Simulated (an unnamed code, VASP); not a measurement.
# Cross-check of HfS2 between VASP and the unnamed code

One calculation is typed for both programs; each brings its own data sets and cutoff. How far apart do they land?

Calculated with the unnamed code; plane waves, with VASP 6.6.1 beside it; band structure at LDA, band structure at PBE and band structure at PBE, spin-orbit coupling.

**1. Set-up**

It takes space group P-3m1 (No. 164, trigonal). The conventional cell has a = 3.640 Å, b = 3.640 Å, c = 6.056 Å, α = 90.00°, β = 90.00°, γ = 120.00°. Nearest to Hf lie 6 S at 2.54 Å. Nearest to S lie 3 Hf at 2.54 Å. Farther neighbours and most contacts between anions are not listed.

Coordinates:

```cif
data_structure
_symmetry_space_group_name_H-M 'P 1'
_symmetry_Int_Tables_number 1
_cell_length_a 3.6397
_cell_length_b 3.6397
_cell_length_c 6.0556
_cell_angle_alpha 90.000
_cell_angle_beta 90.000
_cell_angle_gamma 120.000
_cell_volume 69.47
loop_
_atom_site_label
_atom_site_type_symbol
_atom_site_fract_x
_atom_site_fract_y
_atom_site_fract_z
_atom_site_occupancy
Hf1 Hf 0.00000 0.00000 0.00000 1
S2 S 0.66667 0.33333 0.76395 1
S3 S 0.33333 0.66667 0.23605 1
```

**2. VASP: band structure, LDA**

The same path points are solved in both programs, so levels can be compared one by one.

Lines of VASP's logs that name or quote its potential files are left out.

INCAR reads:

```
SYSTEM = HfS2
PREC = Accurate
ENCUT = 400
EDIFF = 1E-06
NELM = 100
ISMEAR = 0
SIGMA = 0.02
LREAL = .FALSE.
ALGO = Normal
GGA = CA
NBANDS = 24
LORBIT = 11
LWAVE = .FALSE.
LCHARG = .FALSE.
KPAR = 4
```

POSCAR reads:

```
HfS2
1.0
    3.6396641800      0.0000000000      0.0000000000
   -1.8198320900      3.1520416411      0.0000000000
    0.0000000000      0.0000000000      6.0555624700
Hf S
1 2
Direct
    0.0000000000      0.0000000000      0.0000000000
    0.6666666700      0.3333333300      0.7639520500
    0.3333333300      0.6666666700      0.2360479500
```

KPOINTS reads:

```
Automatic mesh
0
Gamma
4 4 3
0 0 0
```

KPOINTS_OPT reads:

```
Line mode
16
Line-mode
Reciprocal
  0.00000000   0.00000000   0.00000000 GAMMA
  0.50000000   0.00000000   0.00000000 M

  0.50000000   0.00000000   0.00000000 M
  0.33333333   0.33333333   0.00000000 K

  0.33333333   0.33333333   0.00000000 K
  0.00000000   0.00000000   0.00000000 GAMMA

  0.00000000   0.00000000   0.00000000 GAMMA
  0.00000000   0.00000000   0.50000000 A

  0.00000000   0.00000000   0.50000000 A
  0.50000000   0.00000000   0.50000000 L

  0.50000000   0.00000000   0.50000000 L
  0.33333333   0.33333333   0.50000000 H

  0.33333333   0.33333333   0.50000000 H
  0.00000000   0.00000000   0.50000000 A

  0.50000000   0.00000000   0.50000000 L
  0.50000000   0.00000000   0.00000000 M

  0.33333333   0.33333333   0.00000000 K
  0.33333333   0.33333333   0.50000000 H
```

PAW data sets: Hf_pv and S (PBE family, release 64).

The run is started by

```sh
$ mpirun -np 4 vasp_std
```

Numbers of over 12 decimals in the logs are rounded to 6 here.

What it wrote:

```text
[banner, memory and clock lines left out]
running    4 mpi-ranks, on    1 nodes
 distrk:  each k-point on    1 cores,    4 groups
 distr:  one band on    1 cores,    1 groups

 POSCAR found type information on POSCAR HfS
 POSCAR found :  2 types and       3 ions
|                                                                             |
|               ----> ADVICE to this user running VASP <----                  |
|                                                                             |
|     You enforced a specific xc type in the INCAR file but a different       |
|     [... a line on the potential file left out ...]
|     I HOPE YOU KNOW WHAT YOU ARE DOING!                                     |
|                                                                             |

 LDA part: xc-table for (Slater(with rela. corr.)+CA(PZ))
 , standard interpolation
 POSCAR, INCAR and KPOINTS ok, starting setup
 FFT: planning ... GRIDC
 FFT: planning ... GRID_SOFT
 FFT: planning ... GRID
 WAVECAR not read
 entering main loop
       N       E                     dE             d eps       ncg     rms          rms(c)
DAV:   1     0.716231482459E+02    0.71623E+02   -0.90134E+03   440   0.659E+02
DAV:   2    -0.222248129165E+02   -0.93848E+02   -0.90637E+02   568   0.173E+02
DAV:   3    -0.265685493401E+02   -0.43437E+01   -0.43250E+01   560   0.319E+01
DAV:   4    -0.266233655168E+02   -0.54816E-01   -0.54808E-01   536   0.422E+00
DAV:   5    -0.266244197018E+02   -0.10542E-02   -0.10542E-02   584   0.559E-01    0.500E+01
DAV:   6    -0.249230674146E+02    0.17014E+01   -0.29956E+00   512   0.739E+00    0.363E+01
DAV:   7    -0.248506471517E+02    0.72420E-01   -0.12119E+00   560   0.558E+00    0.375E+00
DAV:   8    -0.247928837913E+02    0.57763E-01   -0.22499E-01   480   0.223E+00    0.142E+00
DAV:   9    -0.247873147777E+02    0.55690E-02   -0.27911E-02   544   0.846E-01    0.643E-01
DAV:  10    -0.247876382483E+02   -0.32347E-03   -0.47664E-03   520   0.294E-01    0.401E-01
DAV:  11    -0.247876509920E+02   -0.12744E-04   -0.12499E-04   552   0.587E-02    0.101E-01
DAV:  12    -0.247876387461E+02    0.12246E-04   -0.30071E-05   536   0.278E-02    0.177E-02
DAV:  13    -0.247876392687E+02   -0.52257E-06   -0.62677E-06   536   0.101E-02
   1 F= -.24787639E+02 E0= -.24787639E+02  d E =-.111912E-32
 Start KPOINTS_OPT (optional k-point list driver)
k-point batch [1-9\144]
       N       E                     dE             ncg
DAV:   1    -0.866047275005E+03   -0.18650E+04      432
DAV:   2    -0.172123813605E+04   -0.85519E+03      552
DAV:   3    -0.176329071352E+04   -0.42053E+02      576
DAV:   4    -0.176381741758E+04   -0.52670E+00      528
DAV:   5    -0.176382771344E+04   -0.10296E-01      616
DAV:   6    -0.176382795511E+04   -0.24167E-03      544
DAV:   7    -0.176382796236E+04   -0.72478E-05      608
DAV:   8    -0.176382796256E+04   -0.20410E-06      408
[...]
k-point batch [136-144\144]
       N       E                     dE             ncg
DAV:   1    -0.909558512454E+03   -0.77811E+04      432
DAV:   2    -0.178918234082E+04   -0.87962E+03      560
DAV:   3    -0.183034589843E+04   -0.41164E+02      584
DAV:   4    -0.183081593818E+04   -0.47004E+00      544
DAV:   5    -0.183082463541E+04   -0.86972E-02      584
DAV:   6    -0.183082484840E+04   -0.21299E-03      520
DAV:   7    -0.183082485466E+04   -0.62552E-05      600
DAV:   8    -0.183082485482E+04   -0.16733E-06      384
```

From OUTCAR (step 2):

```text
ion  position               nearest neighbor table
   1  0.000  0.000  0.000-   2 2.54   3 2.54   3 2.54   2 2.54   2 2.54   3 2.54
   2  0.667  0.333  0.764-   1 2.54   1 2.54   1 2.54
   3  0.333  0.667  0.236-   1 2.54   1 2.54   1 2.54

  LATTYP: Found a hexagonal cell.
 ALAT       =     3.6396641800
 C/A-ratio  =     1.6637695596

 Subroutine GETGRP returns: Found 12 space group operations
 (whereof 12 operations were pure point group operations)

The static configuration has the point symmetry D_3d.

 Found      9 irreducible k-points:

   k-points           NKPTS =      9   k-points in BZ     NKDIM =      9   number of bands    NBANDS=     24

   dimension x,y,z NGX =    24 NGY =   24 NGZ =   40
   dimension x,y,z NGXF=    48 NGYF=   48 NGZF=   80

   ENCUT  =  400.0 eV  29.40 Ry    5.42 a.u.   5.94  5.94  9.88*2*pi/ulx,y,z

   NELECT =      22.0000    total number of electrons

 k-points in reciprocal lattice and weights: Automatic mesh
   0.00000000  0.00000000  0.00000000       0.021
   0.25000000 -0.00000000  0.00000000       0.125
   0.50000000 -0.00000000  0.00000000       0.062
   0.25000000  0.25000000  0.00000000       0.125
   0.00000000  0.00000000  0.33333333       0.042
   0.25000000 -0.00000000  0.33333333       0.125
   0.00000000  0.25000000  0.33333333       0.125
   0.50000000 -0.00000000  0.33333333       0.125
   0.25000000  0.25000000  0.33333333       0.250

 average (electrostatic) potential at core
       1 -39.3338       2 -87.5634       3 -87.5634

 E-fermi :   2.8199

 k-point     1 :       0.0000    0.0000    0.0000
  band No.  band energies     occupation
    ...
      7      -0.1119      2.00000
      8      -0.1119      2.00000
      9       2.6083      2.00000
     10       2.6547      2.00000
     11       2.6547      2.00000
     12       4.5096      0.00000
     13       4.5096      0.00000
     14       5.1737      0.00000
     15       7.9027      0.00000
     16       8.1914      0.00000
    ...

 k-point     2 :       0.2500   -0.0000    0.0000
  band No.  band energies     occupation
    ...
      7      -0.5720      2.00000
      8       0.0330      2.00000
      9       0.1746      2.00000
     10       1.6761      2.00000
     11       2.2914      2.00000
     12       4.2032      0.00000
     13       5.7660      0.00000
     14       6.0309      0.00000
     15       8.0118      0.00000
     16       8.3370      0.00000
    ...

 k-point     3 :       0.5000   -0.0000    0.0000
  band No.  band energies     occupation
    ...
      7      -0.1795      2.00000
      8       0.2035      2.00000
      9       0.2251      2.00000
     10       0.8919      2.00000
     11       1.4477      2.00000
     12       3.8394      0.00000
     13       6.5253      0.00000
     14       6.5397      0.00000
     15       8.8431      0.00000
     16       9.0710      0.00000
    ...

  Total       -1.7037565     -1.7037565     -1.3232225      0.0000000      0.0000000      0.0000000
  in kB      -39.2925628    -39.2925628    -30.5165702      0.0000000      0.0000000      0.0000000
  external PRESSURE =     -36.3672320 kB  Pullay stress =       0.0000000 kB

  energy-cutoff  :      400.00
  volume of cell :       69.47
      direct lattice vectors                 reciprocal lattice vectors
     3.639664180  0.000000000  0.000000000     0.274750623  0.158627346  0.000000000
    -1.819832090  3.152041641  0.000000000     0.000000000  0.317254692  0.000000000
     0.000000000  0.000000000  6.055562470     0.000000000  0.000000000  0.165137426

 POSITION                                       TOTAL-FORCE (eV/Angst)
 -----------------------------------------------------------------------------------
      0.00000      0.00000      0.00000         0.000000      0.000000      0.000000
      1.81983      1.05068      4.62616        -0.000000      0.000000      0.239567
     -0.00000      2.10136      1.42940         0.000000     -0.000000     -0.239567
 -----------------------------------------------------------------------------------
    total drift:                               -0.000000     -0.000000      0.000000

  FREE ENERGIE OF THE ION-ELECTRON SYSTEM (eV)
  ---------------------------------------------------
  free  energy   TOTEN  =       -24.7876392687 eV

  energy  without entropy=      -24.7876392687  energy(sigma->0) =      -24.78763927

 total charge
# of ion       s       p       d       tot
------------------------------------------
    1        0.305   6.550   1.468   8.323
    2        1.329   2.399   0.000   3.728
    3        1.329   2.399   0.000   3.728
--------------------------------------------------
tot          2.963  11.347   1.468  15.779

[... 3 further parts left out ...]
```

At this level the cell is under a tension of 3.6 GPa, so at these settings it is away from equilibrium.

**3. The unnamed code: band structure, LDA**

The unnamed code runs on its default PAW (the set named soft_2) files.

The same cell, functional (in two slightly different forms), mesh and smearing now go to the unnamed code, which takes its cutoff from its data sets.

input.yaml reads:

```yaml
crystal:
  lattice:
    - [3.63966418, 0.0, 0.0]
    - [-1.81983209, 3.1520416411, 0.0]
    - [0.0, 0.0, 6.05556247]
  atoms:
    - { symbol: Hf, position: [0.0, 0.0, 0.0] }
    - { symbol: S, position: [0.66666667, 0.33333333, 0.76395205] }
    - { symbol: S, position: [0.33333333, 0.66666667, 0.23604795] }
hamiltonian:
  xc: lda
  pseudopotentials: { kind: paw }
kpoints:
  mp_grid: { grid: [4, 4, 3] }
  band_path:
    path:
      - [0.0, 0.0, 0.0]
      - [0.13333, 0.0, 0.0]
      - [0.3, 0.0, 0.0]
      - [0.46667, 0.0, 0.0]
      - [0.46667, 0.06667, 0.0]
      - [0.41111, 0.17778, 0.0]
      - [0.35556, 0.28889, 0.0]
      - [0.28889, 0.28889, 0.0]
      - [0.17778, 0.17778, 0.0]
      - [0.06667, 0.06667, 0.0]
      - [0.0, 0.0, 0.03333]
      - [0.0, 0.0, 0.2]
      - [0.0, 0.0, 0.36667]
      - [0.0, 0.0, 0.5]
      - [0.16667, 0.0, 0.5]
      - [0.3, 0.0, 0.5]
      - [0.46667, 0.0, 0.5]
      - [0.5, 0.0, 0.5]
      - [0.46667, 0.06667, 0.5]
      - [0.41111, 0.17778, 0.5]
      - [0.35556, 0.28889, 0.5]
      - [0.28889, 0.28889, 0.5]
      - [0.17778, 0.17778, 0.5]
      - [0.06667, 0.06667, 0.5]
      - [0.5, 0.0, 0.46667]
      - [0.5, 0.0, 0.3]
      - [0.5, 0.0, 0.13333]
      - [0.33333, 0.33333, 0.0]
      - [0.33333, 0.33333, 0.16667]
      - [0.33333, 0.33333, 0.33333]
      - [0.33333, 0.33333, 0.5]
    npoints: 1
scf:
  occupations: { method: gaussian, width: 0.02 }
  n_extra_bands: 7
output:
  forces: true
  stress: true
  eigenvalues: true
```

The run is started by

```sh
$ dft run input.yaml --threads 2 --pin off --max-ram 4608MiB --backend cpu --events-out ev --progress --plain --runs-dir out
```

What it wrote:

```text
scf.n_extra_bands = 7 over 19 filled bands (N_el = 38.0): the run solves 26 bands
Engine: dft, aarch64-unknown-linux-gnu
Pseudopotentials: kind: paw
Pseudopotential: Hf, paw, valence charge 26, recommended cutoff 420 eV (normal), Hf.paw
Pseudopotential: S, paw, valence charge 6, recommended cutoff 420 eV (normal), S.paw
Functional definition: SPW92
  exchange = slater_x
  correlation = pw_c
Crystal: 3 atoms, lattice volume = 69.472 Å³
Basis set: ecut = 420 eV, 1317 PW (Γ)
Bands: 26, of which v1, the nominal top of the filled ones, is band 19 counted from 1 (18 counted from 0)
Symmetry: 12 space group operations
Space group: P-3m1 (ITA 164), of the structure as read, at distance tolerance 4.1e-5 Å
k-points: 9 of 48
Non-local potential: Hf, projectors of the file, l = 0: 3, l = 1: 2, l = 2: 2, l = 3: 3
Non-local potential: S, projectors of the file, l = 0: 2, l = 1: 2, l = 2: 2
PAW form: soft (Blöchl's): semilocal exchange-correlation on the pseudo side does not see the compensation charge
PAW frozen core: Hf, regenerated for the run's functional, and the local potential with it (the file was generated under x = pbe(κ = 0.804, μ = 0.219515), c = pbe(β = 0.066725))
PAW frozen core: S, regenerated for the run's functional, and the local potential with it (the file was generated under x = pbe(κ = 0.804, μ = 0.219515), c = pbe(β = 0.066725))
PAW one-centre angular grid: Hf, 590 points (default); XC on 64 Gauss nodes
PAW one-centre angular grid: S, 110 points (default); XC on 64 Gauss nodes
Initial density: superposition of atomic densities (neutral atoms: chi_scale 0, normalization atom), corrected by the library's trained network
Initial wavefunctions: pseudopotential atomic-orbital guess
Functional: x = slater, c = lda
SCF iter   1: F=—  HF=-17220.539582 eV  |F-HF|=—  |Δ(HF+E_count)|=         —  Δρ=6.04e-3  dr2=3.93e-2  ethr=1.77e-3  ⟨swp⟩=6.2  Hψ=1041  notcnv=0
preconditioner: auto → Resta (q_TF=auto, 2.467 Å⁻¹)  ε∞=4.5  [insulator: Δε(μ)=0.992 eV  Ē_g=13.128 eV  σ=0.020 eV  W_gap=1.00  n_scr=22 (ndim 8)  ℏωp=24.4 eV  f_vac=0.109  D(μ)=0.00/eV (n_scr^D=0)  ε∞_Penn≈4.5]
SCF iter   2: F=—  HF=-17220.531764 eV  |F-HF|=—  |Δ(HF+E_count)|=   7.82e-3  Δρ=2.71e-3  dr2=2.91e-3  ethr=1.03e-4  ⟨swp⟩=3.1  Hψ=487  notcnv=0  defer=15
SCF iter   3: F=—  HF=-17220.531083 eV  |F-HF|=—  |Δ(HF+E_count)|=   6.81e-4  Δρ=1.22e-3  dr2=7.40e-4  ethr=7.67e-6  ⟨swp⟩=2.0  Hψ=283  notcnv=0  defer=15
SCF iter   4: F=—  HF=-17220.530916 eV  |F-HF|=—  |Δ(HF+E_count)|=   1.67e-4  Δρ=4.64e-4  dr2=1.63e-4  ethr=1.95e-6  ⟨swp⟩=2.7  Hψ=417  notcnv=0  defer=15
SCF iter   5: F=—  HF=-17220.530902 eV  |F-HF|=—  |Δ(HF+E_count)|=   1.44e-5  Δρ=1.01e-4  dr2=1.25e-5  ethr=4.28e-7  ⟨swp⟩=2.0  Hψ=306  notcnv=0  defer=15
SCF iter   6: F=—  HF=-17220.530912 eV  |F-HF|=—  |Δ(HF+E_count)|=   1.00e-5  Δρ=2.49e-5  dr2=6.69e-7  ethr=3.28e-8  ⟨swp⟩=2.1  Hψ=284  notcnv=0  defer=15
SCF iter   7: F=-17220.530912 eV  HF=-17220.530912 eV  |F-HF|=8.33e-9  |Δ(HF+E_count)|=   3.77e-7  Δρ=4.63e-6  dr2=1.96e-8  ethr=2.63e-10  ⟨swp⟩=9.3  Hψ=1048  notcnv=0
SCF 1 converged in 7 iterations: F = -17220.530912 eV  dr2 = 1.96e-8
  greatest PAW one-centre occupation: 0.998 electrons in one spin orbital (limit 2), on the Hf atom at site 0 (counted from 0), in its partial waves of l = 3
NSCF: frozen V_eff on 31 k-points
SCF converged after 7 iterations
Free energy (F): -17220.530912 eV
Harris-Foulkes:  -17220.530912 eV  (|F-HF|=8.33e-9)
Internal energy: -17220.530912 eV  (E = F + TS)
E sigma→0 (E₀):  -17220.530912 eV
Fermi energy:    8.723735 eV
--- Per-component energies (eV) ---
  E_band       = -240.438437
  E_kinetic    = 634.950000
  E_local      = -8486.512583  (includes V_loc(G=0)·N_el)
  E_nonlocal   = -1173.571256
  E_hartree    = 3909.764540
  E_xc         = -489.266309
  E_vxc        = -441.025755  (∫ρ·V_xc dr)
  E_paw        = -7822.354510  (= ΣΔE_a)
  E_vpaw       = 1406.193461  (= ΣTr[D̂ρ^β])
  E_aug_tail   = 0.000002  (compensation charges beyond the density's cutoff)
  E_ewald      = -3796.304433
  E_core_change = 2.763638  (= ΣΔE_core)
  E_smearing   = -0.000000  (= −TS)
  E_closure    = 0.000000  (closes the sum)
  Σ components = -17220.530912   (vs F -17220.530912, Δ=0.00e0)
--- Forces (eV/Å), atoms counted from 1 ---
  atom   1  Hf    -0.00000000     0.00000000     0.00000000
  atom   2  S      0.00000000     0.00000000     0.23520905
  atom   3  S      0.00000000    -0.00000000    -0.23520905
  max |Σ_I F_I| component: 1.18e-30 eV/Å
--- Stress (GPa, compression-positive) ---
       -3.829078       0.000000       0.000000
        0.000000      -3.829078       0.000000
        0.000000       0.000000      -2.967992
  P = ⅓ Tr σ = -3.5420 GPa (-35.420 kbar)
--- Band table (eV; the first three rows and the last of 9) ---
  k-point 0: bands = [... 15 lower, 5.4046, 8.1487, 8.1896, 8.1896, 10.0263, 10.0263, 10.6918, 13.3875, ... 3 higher]
  k-point 1: bands = [... 15 lower, 5.4239, 6.9691, 8.1205, 8.1205, 10.0036, 10.0036, 10.9201, 13.9202, ... 3 higher]
  k-point 2: bands = [... 15 lower, 5.5602, 5.6933, 7.2032, 7.8212, 9.7219, 11.2854, 11.5502, 13.5048, ... 3 higher]
  k-point 8: bands = [... 15 lower, 5.4265, 5.9562, 6.1992, 6.9549, 10.5971, 11.0437, 12.0370, 13.4422, ... 3 higher]
```

Run time: 1.4 s. Hardware: 2 threads of Arm Neoverse V1, shared host; peak memory 0.3 GiB.

The column dr2 measures how far the density is from self-consistency, as an energy; F and HF (Harris–Foulkes) agree once it is small.

**4. Differences**

Known differences besides the potentials themselves: the two LDA forms differ slightly; the data sets hold 38 valence electrons in the unnamed code (default PAW (the set named soft_2) files) and 22 in VASP; the cutoff is 420 eV in the unnamed code and 400 eV in VASP; the unnamed code makes its cores anew for this functional, VASP keeps those of its PBE data sets; VASP's log shows a relativistic correction to its local exchange, the unnamed code's none. Total energies have different zeros and are not compared.

Compared:

| quantity | unnamed code | VASP | difference |
| --- | --- | --- | --- |
| pressure (GPa) | -3.54 | -3.64 | +0.09 |
| gap over the path points (eV) | 0.986 | 1.003 | -0.017 |

Forces (eV/Å; atoms numbered as in POSCAR):

| atom | unnamed code x, y, z | VASP x, y, z |
| --- | --- | --- |
| Hf1 | 0.000, 0.000, 0.000 | 0.000, 0.000, 0.000 |
| S2 | 0.000, 0.000, 0.235 | 0.000, 0.000, 0.240 |
| S3 | 0.000, 0.000, -0.235 | 0.000, 0.000, -0.240 |

Levels at points of the path, from each program's valence-band top (eV; 4 filled, then empty):

```
k (reciprocal lattice)                                 unnamed                                    VASP
     0.000 0.000 0.000  -2.81 -0.07 -0.03 -0.03 1.81 1.81 2.48  -2.79 -0.07 -0.02 -0.02 1.83 1.83 2.50
     0.133 0.000 0.000  -2.70 -1.20 -0.50 -0.01 1.81 2.38 2.80  -2.68 -1.20 -0.49 -0.01 1.82 2.40 2.82
     0.300 0.000 0.000  -3.01 -2.48 -1.14 -0.72 1.38 3.31 3.57  -3.00 -2.46 -1.13 -0.72 1.40 3.32 3.59
     0.467 0.000 0.000  -2.49 -2.49 -1.75 -1.24 1.15 3.81 3.85  -2.48 -2.47 -1.74 -1.23 1.17 3.83 3.87
     0.467 0.067 0.000  -2.44 -2.42 -1.75 -1.49 1.36 3.78 3.79  -2.43 -2.40 -1.74 -1.48 1.38 3.80 3.80
     0.411 0.178 0.000  -2.60 -2.26 -2.15 -1.61 2.08 3.53 3.66  -2.58 -2.24 -2.15 -1.59 2.10 3.55 3.68
     0.356 0.289 0.000  -3.40 -2.11 -2.08 -1.63 2.39 3.50 3.61  -3.38 -2.10 -2.07 -1.61 2.40 3.52 3.63
     0.289 0.289 0.000  -3.22 -2.22 -2.11 -1.52 2.40 3.39 3.64  -3.20 -2.21 -2.10 -1.50 2.42 3.41 3.66
     0.178 0.178 0.000  -3.14 -2.40 -1.76 -0.60 2.08 2.75 3.88  -3.13 -2.38 -1.75 -0.60 2.10 2.76 3.90
     0.067 0.067 0.000   -2.73 -0.93 -0.46 0.00 2.04 2.05 2.76   -2.71 -0.93 -0.45 0.00 2.06 2.07 2.77
```

The forces differ by 2.1 meV/Å r.m.s., which is 1.8 % of the r.m.s. force of 0.11 eV/Å (both taken over all components). Among the levels compared at these points, filled levels agree within 24 meV and empty ones within 27 meV. The unnamed code's pressure holds a Pulay correction of 0.02 GPa; VASP's holds none.

(Continued in part 2 of 3.)

[Lines on the potential files, build, host, timing and source positions are cut from VASP's logs without a mark.]

[Logs are printed without paths, hosts, clocks, repeated set-up lines and the standing remarks that a program may print on its own settings, such as how far it seeks lower states.]

[Hosts, paths, dates, database ids (printed as entryN), source tags and the programs' standing remarks are cut or masked in the printed files.]
